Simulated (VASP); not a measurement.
# GaFe2 (P-3m1) in VASP: a series of runs

GaFe2 is run at these levels: r2SCAN; tasks: single point.

Program: VASP 6.6.1. These are calculated values, not measurements. Logs are shortened: lines on timing, memory, paths and dates and some standing lists are left out, and cuts for length are marked.

**1. The cell of the first run**

Symmetry: P-3m1, No. 164, trigonal system. Conventional cell: a = 2.653 Å, b = 2.653 Å, c = 6.339 Å, α = 90.00°, β = 90.00°, γ = 120.00°. Ga (site symmetry -3m) has 6 Fe at 2.61 Å and 6 Ga at 2.65 Å within 3.4 Å. Within 3.4 Å of Fe (site symmetry 3m) lie 9 Fe at 2.61 to 2.65 Å and 3 Ga at 2.61 Å.

**2. Single point, r2SCAN, collinear spin, antiferromagnetic start**

The input, POSCAR:

```
GaFe2
1.0
    2.6530200000      0.0000000000      0.0000000000
   -1.3265100000      2.2975800000      0.0000000000
    0.0000000000      0.0000000000      6.3390900000
Ga Fe
1 2
Direct
    0.0000000000      0.0000000000      0.0000000000
    0.3333333333      0.6666666667      0.6665600000
    0.6666666667      0.3333333333      0.3334400000
```

The input, INCAR.step1:

```
SYSTEM = GaFe2
PREC = Accurate
ENCUT = 520
ISMEAR = 1
SIGMA = 0.2
LREAL = .FALSE.
LASPH = .TRUE.
NELM = 150
ISPIN = 2
MAGMOM = 0 3.5 -3.5
LMAXMIX = 4
NBANDS = 26
GGA = PE
ALGO = Normal
EDIFF = 1E-4
LWAVE = .TRUE.
LCHARG = .FALSE.
```

The input, INCAR.step2:

```
SYSTEM = GaFe2
PREC = Accurate
ENCUT = 520
EDIFF = 1E-6
ISMEAR = 1
SIGMA = 0.2
LREAL = .FALSE.
LASPH = .TRUE.
NELM = 150
ALGO = Normal
ISIF = 2
LWAVE = .FALSE.
LCHARG = .FALSE.
ISPIN = 2
MAGMOM = 0 3.5 -3.5
LORBIT = 11
LMAXMIX = 4
METAGGA = R2SCAN
LMIXTAU = .TRUE.
NBANDS = 26
ISTART = 1
```

The input, KPOINTS:

```
Automatic mesh
0
G
  13 13 5
  0 0 0
```

Potentials or basis: VASP PAW PBE potentials, release 64 (Ga_d, Fe).

Launch:

```console
> cat potpaw_PBE.64/Ga_d/POTCAR potpaw_PBE.64/Fe/POTCAR > POTCAR
> cp INCAR.step1 INCAR
> mpirun -np 1 vasp_std > vasp.out
> cp INCAR.step2 INCAR
> mpirun -np 1 vasp_std > vasp.out
```

OUTCAR:

```text
SYSTEM = GaFe2
   PREC = Accurate
   ENCUT = 520
   EDIFF = 1E-6
   ISMEAR = 1
   LREAL = .FALSE.
   LASPH = .TRUE.
   NELM = 150
   ISIF = 2
   ISPIN = 2
   LORBIT = 11
   METAGGA = R2SCAN
   ISTART = 1

 ion  position               nearest neighbor table
   1  0.000  0.000  0.000-   2 2.61   3 2.61   3 2.61   2 2.61   3 2.61   2 2.61
   2  0.333  0.667  0.667-   3 2.61   3 2.61   3 2.61   1 2.61   1 2.61   1 2.61
   3  0.667  0.333  0.333-   2 2.61   2 2.61   2 2.61   1 2.61   1 2.61   1 2.61

  LATTYP: Found a hexagonal cell.
 ALAT       =     2.6530200000
 C/A-ratio  =     2.3893864351

  Lattice vectors:

 A1 = (   2.6530200000,   0.0000000000,   0.0000000000)
 A2 = (  -1.3265100000,   2.2975800000,   0.0000000000)
 A3 = (   0.0000000000,   0.0000000000,   6.3390900000)

Analysis of symmetry for initial positions (statically):
=====================================================================
 Subroutine PRICEL returns:
 Original cell was already a primitive cell.

 Routine SETGRP: Setting up the symmetry group for a
 hexagonal supercell.

 Subroutine GETGRP returns: Found 12 space group operations
 (whereof 12 operations were pure point group operations)
 out of a pool of 24 trial point group operations.

The static configuration has the point symmetry D_3d.

Analysis of symmetry for dynamics (positions and initial velocities):
=====================================================================
 Subroutine PRICEL returns:
 Original cell was already a primitive cell.

 Routine SETGRP: Setting up the symmetry group for a
 hexagonal supercell.

 Subroutine GETGRP returns: Found 12 space group operations
 (whereof 12 operations were pure point group operations)
 out of a pool of 24 trial point group operations.

The dynamic configuration has the point symmetry D_3d.

Analysis of structural, dynamic, and magnetic symmetry:
=====================================================================
 Subroutine PRICEL returns:
 Original cell was already a primitive cell.

 Routine SETGRP: Setting up the symmetry group for a
 hexagonal supercell.

 Subroutine GETGRP returns: Found 12 space group operations
 (whereof 12 operations were pure point group operations)
 out of a pool of 24 trial point group operations.

The overall configuration has the point symmetry D_3d.

 Subroutine INISYM returns: Found 12 space group operations
 (whereof 12 operations are pure point group operations),
 and found     1 'primitive' translations

----------------------------------------------------------------------------------------

                                     Primitive cell

  volume of cell :      38.6401

  direct lattice vectors                    reciprocal lattice vectors
     2.653020000  0.000000000  0.000000000     0.376928934  0.217620279  0.000000000
    -1.326510000  2.297580000  0.000000000     0.000000000  0.435240557  0.000000000
     0.000000000  0.000000000  6.339090000     0.000000000  0.000000000  0.157751349

  length of vectors
     2.653020000  2.653017647  6.339090000     0.435240171  0.435240557  0.157751349

  position of ions in fractional coordinates (direct lattice)
     0.000000000  0.000000000  0.000000000
     0.333333333  0.666666667  0.666560000
     0.666666667  0.333333333  0.333440000

  ion indices of the primitive-cell ions
   primitive index   ion index
                 1           1
                 2           2
                 3           3

----------------------------------------------------------------------------------------

 KPOINTS: Automatic mesh

Automatic generation of k-mesh.
 Grid dimensions read from file:
 generate k-points for:   13   13    5

 Generating k-lattice:

  Cartesian coordinates                     Fractional coordinates (reciprocal lattice)
     0.028994533  0.016740021  0.000000000     0.076923077 -0.000000000  0.000000000
     0.000000000  0.033480043  0.000000000     0.000000000  0.076923077  0.000000000
     0.000000000  0.000000000  0.031550270     0.000000000  0.000000000  0.200000000

  Length of vectors
     0.033480013  0.033480043  0.031550270

  Shift w.r.t. Gamma in fractional coordinates (k-lattice)
     0.000000000  0.000000000  0.000000000

 Subroutine IBZKPT returns following result:
 ===========================================

 Found     91 irreducible k-points:

 Following reciprocal coordinates:
            Coordinates               Weight
  0.000000  0.000000  0.000000      1.000000
  0.076923  0.000000  0.000000      6.000000
  0.153846  0.000000  0.000000      6.000000
  0.230769  0.000000  0.000000      6.000000
  0.307692  0.000000  0.000000      6.000000
  0.384615  0.000000  0.000000      6.000000
[... 16 lines left out ...]
  0.076923  0.000000  0.200000      6.000000
  0.000000  0.076923  0.200000      6.000000
 [... further k-points ...]
   k-points           NKPTS =     91   k-points in BZ     NKDIM =     91   number of bands    NBANDS=     26
   number of dos      NEDOS =    301   number of ions     NIONS =      3
   total plane-waves  NPLWV =  19200
   dimension x,y,z NGX =    20 NGY =   20 NGZ =   48
   dimension x,y,z NGXF=    40 NGYF=   40 NGZF=   96
   ions per type =               1   2
   NGX,Y,Z   is equivalent  to a cutoff of  12.53, 12.53, 12.59 a.u.
   NGXF,Y,Z  is equivalent  to a cutoff of  25.07, 25.07, 25.18 a.u.
 SYSTEM =  GaFe2
   PREC   = accura    normal or accurate (medium, high low for compatibility)
   ISTART =      1    job   : 0-new  1-cont  2-samecut
   ICHARG =      0    charge: 1-file 2-atom 10-const
   ISPIN  =      2    spin polarized calculation?
   LNONCOLLINEAR =      F non collinear calculations
   LSORBIT =      F    spin-orbit coupling
   LASPH  =      T    aspherical Exc in radial PAW
   ENCUT  =  520.0 eV  38.22 Ry    6.18 a.u.   4.93  4.93 11.79*2*pi/ulx,y,z
   NELM   =    150;   NELMIN=  2; NELMDL=  0     # of ELM steps
   EDIFF  = 0.1E-05   stopping-criterion for ELM
   LREAL  =      F    real-space projection
   EDIFFG = 0.1E-04   stopping-criterion for IOM
   NSW    =      0    number of steps for IOM
   IBRION =     -1    ionic relax: 0-MD 1-quasi-New 2-CG
   NFREE  =      0    steps in history (QN), initial steepest desc. (CG)
   ISIF   =      2    stress and relaxation
   ISYM   =      2    0-nonsym 1-usesym 2-fastsym
   POTIM  = 0.5000    time-step for ionic-motion
   TEBEG  =    0.0;   TEEND  =   0.0 temperature during run
   PSTRESS=    0.0 pullay stress
   NELECT =      29.0000    total number of electrons
   NUPDOWN=      -1.0000    fix difference up-down
   EMIN   =  10.00;   EMAX   =-10.00  energy-range for DOS
   EFERMI =   0.00;   METHOD = LEGACY
   ISMEAR =     1;   SIGMA  =   0.20  broadening in eV -4-tet -1-fermi 0-gaus
   EFERMI_NEDOS =   21; number of points for ismear=-14 and -15
   IALGO  =     38    algorithm
   IMIX   =      4    mixing-type and parameters
     AMIX     =   0.40;   BMIX     =  1.00
     AMIX_MAG =   1.60;   BMIX_MAG =  1.00
  volume/ion in A,a.u.               =      12.88        86.92
  Fermi-wavevector in a.u.,A,eV,Ry     =   1.487744  2.811428 30.114883  2.213381
  Thomas-Fermi vector in A             =   2.600866
   LORBIT       =     11    0 simple, 1 ext, 2 COOP (PROOUT), +10 PAW based schemes
   METAGGA = R2SCAN    functional components
   LHFCALC =     F    Hartree Fock is set to
   AEXX    =    0.0000 exact exchange contribution
   IVDW    =     0    specifies the selected vdW correction
   LEPSILON=     F    determine dielectric tensor
   LRPA    =     F    only Hartree local field effects (RPA)
 spin polarized calculation
 Methfessel and Paxton  Order N= 1 SIGMA  =   0.20
  energy-cutoff  :      520.00
  volume of cell :       38.64
 maximum number of plane-waves:      1059
   NGX =  9   NGY =  9   NGZ = 23

 number of electron      28.9999998 magnetization       0.0000000

 number of electron      28.9999998 magnetization      -0.0000000

 Free energy of the ion-electron system (eV)
  ---------------------------------------------------
  ext. energy  EPLUGINS =         0.00000000
  ---------------------------------------------------
  free energy    TOTEN  =       -39.60444545 eV

  energy without entropy =      -39.59794877  energy(sigma->0) =      -39.60227989

 E-fermi :   6.5836     XC(G=0): -13.8356

 val. band max:        6.5831465047   @ k =   0.3077   0.3077   0.4000
 cond. band min:       6.5860421353   @ k =   0.0000   0.1538   0.2000
 fundamental gap:      0.0028956306
 Fermi energy:         6.5836459050

 spin component 1

 k-point     1 :       0.0000    0.0000    0.0000
  band No.  band energies     occupation
      1      -9.2591      1.00000
      2      -9.1462      1.00000
      3      -9.1462      1.00000
      4      -8.7790      1.00000
      5      -8.7790      1.00000
      6      -5.6970      1.00000
[... 18 lines left out ...]
     25      26.2947      0.00000
     26      26.2949      0.00000
[... 644 lines left out ...]
      4      -8.8044      1.00000
      5      -8.7833      1.00000
      6      -5.4722      1.00000
[... 18 lines left out ...]
     25      26.6016      0.00000
     26      27.7814      0.00000

 [... further k-points ...]

 spin component 2

 k-point     1 :       0.0000    0.0000    0.0000
  band No.  band energies     occupation
      1      -9.2591      1.00000
      2      -9.1462      1.00000
      3      -9.1462      1.00000
      4      -8.7790      1.00000
      5      -8.7790      1.00000
      6      -5.6970      1.00000
[... 18 lines left out ...]
     25      26.2947      0.00000
     26      26.2949      0.00000
[... 644 lines left out ...]
      4      -8.8044      1.00000
      5      -8.7833      1.00000
      6      -5.4722      1.00000
[... 18 lines left out ...]
     25      26.6016      0.00000
     26      27.7814      0.00000

 [... further k-points ...]
[... 5 lines left out ...]
  --------------------------------------------------------------------------------------
  -------------------------------------------------------------------------------------
  Total       -0.3615072     -0.3615063      0.0675547      0.0000000      0.0000000     -0.0000000
  in kB      -14.9895792    -14.9895437      2.8010961      0.0000000      0.0000000     -0.0000000
  external PRESSURE =      -9.0593423 kB  Pullay stress =       0.0000000 kB

 VOLUME and BASIS-vectors are now :
 -----------------------------------------------------------------------------
  energy-cutoff  :      520.00
  volume of cell :       38.64
      direct lattice vectors                 reciprocal lattice vectors
     2.653020000  0.000000000  0.000000000     0.376928934  0.217620279  0.000000000
    -1.326510000  2.297580000  0.000000000     0.000000000  0.435240557  0.000000000
     0.000000000  0.000000000  6.339090000     0.000000000  0.000000000  0.157751349

 POSITION                                       TOTAL-FORCE (eV/Angst)
 -----------------------------------------------------------------------------------
      0.00000      0.00000      0.00000        -0.000000      0.000000      0.000000
     -0.00000      1.53172      4.22538         0.000000      0.000000      0.063275
      1.32651      0.76586      2.11371        -0.000000     -0.000000     -0.063275
 -----------------------------------------------------------------------------------
    total drift:                                0.000000     -0.000000     -0.000000

  FREE ENERGIE OF THE ION-ELECTRON SYSTEM (eV)
  ---------------------------------------------------
  free  energy   TOTEN  =       -39.6044454455 eV

  energy  without entropy=      -39.5979487685  energy(sigma->0) =      -39.60227989

 total charge

# of ion       s       p       d       tot
------------------------------------------
    1        0.877   0.887  10.028  11.792
    2        0.440   0.496   6.141   7.077
    3        0.440   0.496   6.141   7.077
--------------------------------------------------
tot          1.757   1.879  22.311  25.946

 magnetization (x)

# of ion       s       p       d       tot
------------------------------------------
    1        0.000   0.000   0.000   0.000
    2        0.015   0.006   2.714   2.735
    3       -0.015  -0.006  -2.714  -2.735
--------------------------------------------------
tot          0.000   0.000   0.000   0.000
```

Wall time 15 min (1 thread of AMD EPYC 7R13, shared host); peak memory 0.28 GiB.

What came out:

```
Free energy                                           : -39.6044 eV
Pressure                                              : -0.9 GPa
Largest force                                         : 0.063 eV/Å
Net moment                                            : 0.00 μB per cell
Site moments                                          : Ga +0.00; Fe +2.73, -2.73 μB
Valence electrons inside the program's atomic spheres : Ga 11.79; Fe 7.08
```

Forces in eV/Å, atoms in the order of the input:
```
Ga   0.000  0.000  0.000
Fe   0.000  0.000  0.063
Fe   0.000  0.000 -0.063
```

Stress tensor (GPa, compression positive):
```
-1.50  0.00  0.00
 0.00 -1.50  0.00
 0.00  0.00  0.28
```

Caveat: the antiferromagnetic order is the one typed at the start, and another may lie lower; the PAW data sets were made with another functional, which shifts forces and pressure a little.

**3. Single point, r2SCAN, collinear spin, antiferromagnetic start**

POSCAR is that of step 2.

The input, INCAR.step1:

```
  PREC = Accurate
  ENCUT = 520
  ISMEAR = 1
  SIGMA = 0.1
  LREAL = False
  LASPH = True
  NELM = 150
  ISPIN = 2
  MAGMOM = 0 3.5 -3.5
  LMAXMIX = 4
  NBANDS = 26
  GGA = PE
  ALGO = Normal
  EDIFF = 1E-4
  LWAVE = True
  LCHARG = False
```

The input, INCAR.step2:

```
  PREC = Accurate
  ENCUT = 520
  EDIFF = 1E-6
  ISMEAR = 1
  SIGMA = 0.1
  LREAL = False
  LASPH = True
  NELM = 150
  ALGO = Normal
  ISIF = 2
  LWAVE = False
  LCHARG = True
  ISPIN = 2
  MAGMOM = 0 3.5 -3.5
  LORBIT = 11
  LMAXMIX = 4
  METAGGA = R2SCAN
  LMIXTAU = True
  LELF = True
  LVHAR = True
  NBANDS = 26
  ISTART = 1
```

The input, KPOINTS:

```
regular mesh
0
Gamma
  13 13 5
```

Potentials or basis: VASP PAW PBE potentials, release 64 (Ga_d, Fe).

Launch:

```console
> cat potpaw_PBE.64/Ga_d/POTCAR potpaw_PBE.64/Fe/POTCAR > POTCAR
> cp INCAR.step1 INCAR
> mpirun -np 1 vasp_std > vasp.out
> cp INCAR.step2 INCAR
> mpirun -np 1 vasp_std > vasp.out
```

Wall time 18 min (1 thread of AMD EPYC 7R13, shared host); peak memory 0.28 GiB.

Results (log left out):

```
Free energy                                           : -39.6031 eV
Pressure                                              : -1.0 GPa
Largest force                                         : 0.069 eV/Å
Net moment                                            : 0.00 μB per cell
Site moments                                          : Ga +0.00; Fe +2.73, -2.73 μB
Valence electrons inside the program's atomic spheres : Ga 11.79; Fe 7.08
```

Forces on the atoms (eV/Å):
```
Ga   0.000  0.000  0.000
Fe   0.000  0.000  0.069
Fe   0.000  0.000 -0.069
```

Stress tensor (GPa, compression positive):
```
-1.61  0.00  0.00
 0.00 -1.61  0.00
 0.00  0.00  0.33
```

Levels at points of the mesh, in eV from the Fermi level:
Spin up:
```tsv
k point	band 12	band 13	band 14	band 15	band 16	band 17
(0.00, 0.00, 0.00)	-2.57	-2.57	-1.42	0.30	0.30	1.92
```
Spin down:
```
           k point  band 11  band 12  band 13  band 14  band 15  band 16  band 17  band 18
(0.00, 0.00, 0.00)    -3.13    -2.57    -2.57    -1.42     0.30     0.30     1.92     1.92
```

Caveat: the antiferromagnetic order is the one typed at the start, and another may lie lower; the PAW data sets were made with another functional, which shifts forces and pressure a little.
